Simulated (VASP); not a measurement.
# TaO2 (P4_2/mnm) in VASP: a series of runs, part 2 of 2

VASP 6.6.1. The steps go on from the part before.

### Step 3. Single point, r2SCAN (12.41 Å³/atom)

This run uses another cell than the first one, of 12.41 Å³/atom.

The input, POSCAR:

```
TaO2
1.0
    5.0589749783      0.0000000000      0.0000000000
    0.0000000000      5.0589749783      0.0000000000
    0.0000000000      0.0000000000      2.9094750797
Ta O
2 4
Direct
    0.0000000000      0.0000000000      0.5000000000
    0.5000000000      0.5000000000      0.0000000000
    0.7143284843      0.2856715157      0.5000000000
    0.2856715157      0.7143284843      0.5000000000
    0.2143284843      0.2143284843      0.0000000000
    0.7856715157      0.7856715157      0.0000000000
```

The input, INCAR.step1:

```
SYSTEM = TaO2
PREC = Accurate
ENCUT = 520
ISMEAR = 0
SIGMA = 0.1
LREAL = .FALSE.
LASPH = .TRUE.
NELM = 80
NBANDS = 32
GGA = PE
ALGO = Normal
EDIFF = 1E-4
LWAVE = .TRUE.
LCHARG = .FALSE.
```

The input, INCAR.step2:

```
SYSTEM = TaO2
PREC = Accurate
ENCUT = 520
EDIFF = 1E-6
ISMEAR = 0
SIGMA = 0.1
LREAL = .FALSE.
LASPH = .TRUE.
NELM = 80
ALGO = Normal
ISIF = 2
LWAVE = .FALSE.
LCHARG = .FALSE.
METAGGA = R2SCAN
LMIXTAU = .TRUE.
NBANDS = 32
ISTART = 1
```

The input, KPOINTS:

```
regular mesh
0
G
  8 8 12
  0 0 0
```

Potentials or basis: VASP PAW PBE potentials, release 64 (Ta_pv, O).

On the command line:

```bash
$ cat potpaw_PBE.64/Ta_pv/POTCAR potpaw_PBE.64/O/POTCAR > POTCAR
$ cp INCAR.step1 INCAR
$ mpirun -np 1 vasp_std > vasp.out
$ cp INCAR.step2 INCAR
$ mpirun -np 1 vasp_std > vasp.out
```

OUTCAR:

```text
SYSTEM = TaO2
   PREC = Accurate
   ENCUT = 520
   EDIFF = 1E-6
   ISMEAR = 0
   LREAL = .FALSE.
   LASPH = .TRUE.
   NELM = 80
   ISIF = 2
   METAGGA = R2SCAN
   ISTART = 1

 ion  position               nearest neighbor table
   1  0.000  0.000  0.500-   3 2.04   4 2.04   5 2.11   6 2.11   5 2.11   6 2.11
   2  0.500  0.500  0.000-   5 2.04   6 2.04   3 2.11   4 2.11   3 2.11   4 2.11
   3  0.714  0.286  0.500-   1 2.04   2 2.11   2 2.11
   4  0.286  0.714  0.500-   1 2.04   2 2.11   2 2.11
   5  0.214  0.214  0.000-   2 2.04   1 2.11   1 2.11
   6  0.786  0.786  0.000-   2 2.04   1 2.11   1 2.11

  LATTYP: Found a simple tetragonal cell.
 ALAT       =     5.0589749783
 C/A-ratio  =     0.5751115774

  Lattice vectors:

 A1 = (   5.0589749783,   0.0000000000,   0.0000000000)
 A2 = (   0.0000000000,   5.0589749783,   0.0000000000)
 A3 = (   0.0000000000,   0.0000000000,   2.9094750797)

Analysis of symmetry for initial positions (statically):
=====================================================================
 Subroutine PRICEL returns:
[... 185 lines left out ...]
 cond. band min:       5.1141160480   @ k =   0.3750   0.0000   0.4167
 fundamental gap:      0.0045524812
 Fermi energy:         5.1106500862

 k-point     1 :       0.0000    0.0000    0.0000
  band No.  band energies     occupation
      1     -32.9584      2.00000
      2     -32.9584      2.00000
      3     -32.6395      2.00000
      4     -32.6395      2.00000
      5     -32.3395      2.00000
      6     -32.3168      2.00000
[... 829 lines left out ...]
     31      10.1791      0.00000
     32      10.1791      0.00000

 [... further k-points ...]

------------------------ aborting loop because EDIFF is reached ----------------------------------------

  FORCE on cell =-STRESS in cart. coord.  units (eV):
  Direction    XX          YY          ZZ          XY          YZ          ZX
  --------------------------------------------------------------------------------------
  -------------------------------------------------------------------------------------
  Total       -6.2256991     -6.2256991     -6.1079701      0.0000000      0.0000000      0.0000000
  in kB     -133.9550238   -133.9550238   -131.4219109      0.0000000      0.0000000      0.0000000
  external PRESSURE =    -133.1106528 kB  Pullay stress =       0.0000000 kB

 VOLUME and BASIS-vectors are now :
 -----------------------------------------------------------------------------
  energy-cutoff  :      520.00
  volume of cell :       74.46
      direct lattice vectors                 reciprocal lattice vectors
     5.058974978  0.000000000  0.000000000     0.197668501  0.000000000  0.000000000
     0.000000000  5.058974978  0.000000000     0.000000000  0.197668501  0.000000000
     0.000000000  0.000000000  2.909475080     0.000000000  0.000000000  0.343704611

 POSITION                                       TOTAL-FORCE (eV/Angst)
 -----------------------------------------------------------------------------------
      0.00000      0.00000      1.45474         0.000000      0.000000      0.000000
      2.52949      2.52949      0.00000         0.000000      0.000000      0.000000
      3.61377      1.44521      1.45474         0.009473     -0.009473      0.000000
      1.44521      3.61377      1.45474        -0.009473      0.009473      0.000000
      1.08428      1.08428      0.00000         0.009473      0.009473      0.000000
      3.97469      3.97469      0.00000        -0.009473     -0.009473     -0.000000
 -----------------------------------------------------------------------------------
    total drift:                                0.000000     -0.000000     -0.000000

  FREE ENERGIE OF THE ION-ELECTRON SYSTEM (eV)
  ---------------------------------------------------
  free  energy   TOTEN  =      -137.7417073409 eV

  energy  without entropy=     -137.7328016198  energy(sigma->0) =     -137.73725448
```

OSZICAR.step1:

```text
N       E                     dE             d eps       ncg     rms          rms(c)
DAV:   1     0.405686965551E+03    0.40569E+03   -0.25919E+04  6720   0.146E+03
DAV:   2    -0.430682093539E+02   -0.44876E+03   -0.43243E+03  8240   0.416E+02
DAV:   3    -0.687682978033E+02   -0.25700E+02   -0.25407E+02  8416   0.988E+01
DAV:   4    -0.691018824561E+02   -0.33358E+00   -0.33290E+00  8056   0.121E+01
DAV:   5    -0.691072853877E+02   -0.54029E-02   -0.54003E-02  8672   0.128E+00    0.356E+01
DAV:   6    -0.592158016062E+02    0.98915E+01   -0.48110E+01  7928   0.421E+01    0.140E+01
DAV:   7    -0.589530063494E+02    0.26280E+00   -0.27434E+00  7704   0.993E+00    0.101E+01
DAV:   8    -0.588868517004E+02    0.66155E-01   -0.53415E-01  8272   0.574E+00    0.298E+00
DAV:   9    -0.588665764247E+02    0.20275E-01   -0.43844E-02  7880   0.163E+00    0.283E-01
DAV:  10    -0.588660230939E+02    0.55333E-03   -0.96872E-03  8296   0.632E-01    0.101E-01
DAV:  11    -0.588659325596E+02    0.90534E-04   -0.66190E-04  7640   0.159E-01
   1 F= -.58865933E+02 E0= -.58857754E+02  d E =-.163576E-01
```

It took 7.3 min on 1 thread of Intel Xeon 8259CL, shared host; peak memory 0.34 GiB.

What came out:

| Property | Result |
| --- | --- |
| Free energy | -137.7417 eV |
| Pressure | -13.3 GPa |
| Largest force | 0.013 eV/Å |
| Band gap on the k mesh | zero (bands 23 and 24 overlap by 2.80 eV) |

Forces in eV/Å, atoms in the order of the input:
```
Ta   0.000  0.000  0.000
Ta   0.000  0.000  0.000
O    0.009 -0.009  0.000
O   -0.009  0.009  0.000
O    0.009  0.009  0.000
O   -0.009 -0.009  0.000
```

Levels at points of the mesh, in eV from the Fermi level:
| k point | band 21 | band 22 | band 23 | band 24 | band 25 | band 26 |
| --- | --- | --- | --- | --- | --- | --- |
| (0.00, 0.00, 0.00) | -3.95 | -3.41 | -1.87 | -1.51 | 0.50 | 1.67 |
| (0.50, 0.00, 0.00) | -4.11 | -4.11 | -0.96 | -0.96 | 2.20 | 2.20 |
| (0.50, 0.50, 0.00) | -4.29 | -4.29 | -1.73 | -1.73 | 1.72 | 1.72 |
| (0.00, 0.00, 0.50) | -4.66 | -4.66 | 1.08 | 1.08 | 1.56 | 1.56 |
| (0.50, 0.00, 0.50) | -4.45 | -4.45 | -0.42 | -0.42 | 2.09 | 2.09 |
| (0.50, 0.50, 0.50) | -4.10 | -4.10 | 0.65 | 0.65 | 1.14 | 1.14 |

Caveat: the cell stands under tension; the PAW data sets were made with another functional, which shifts forces and pressure a little; spin-orbit coupling is left out, which moves the levels of the heavy elements.

The gap in the log of VASP goes by the Fermi energy; the results here count the filled bands.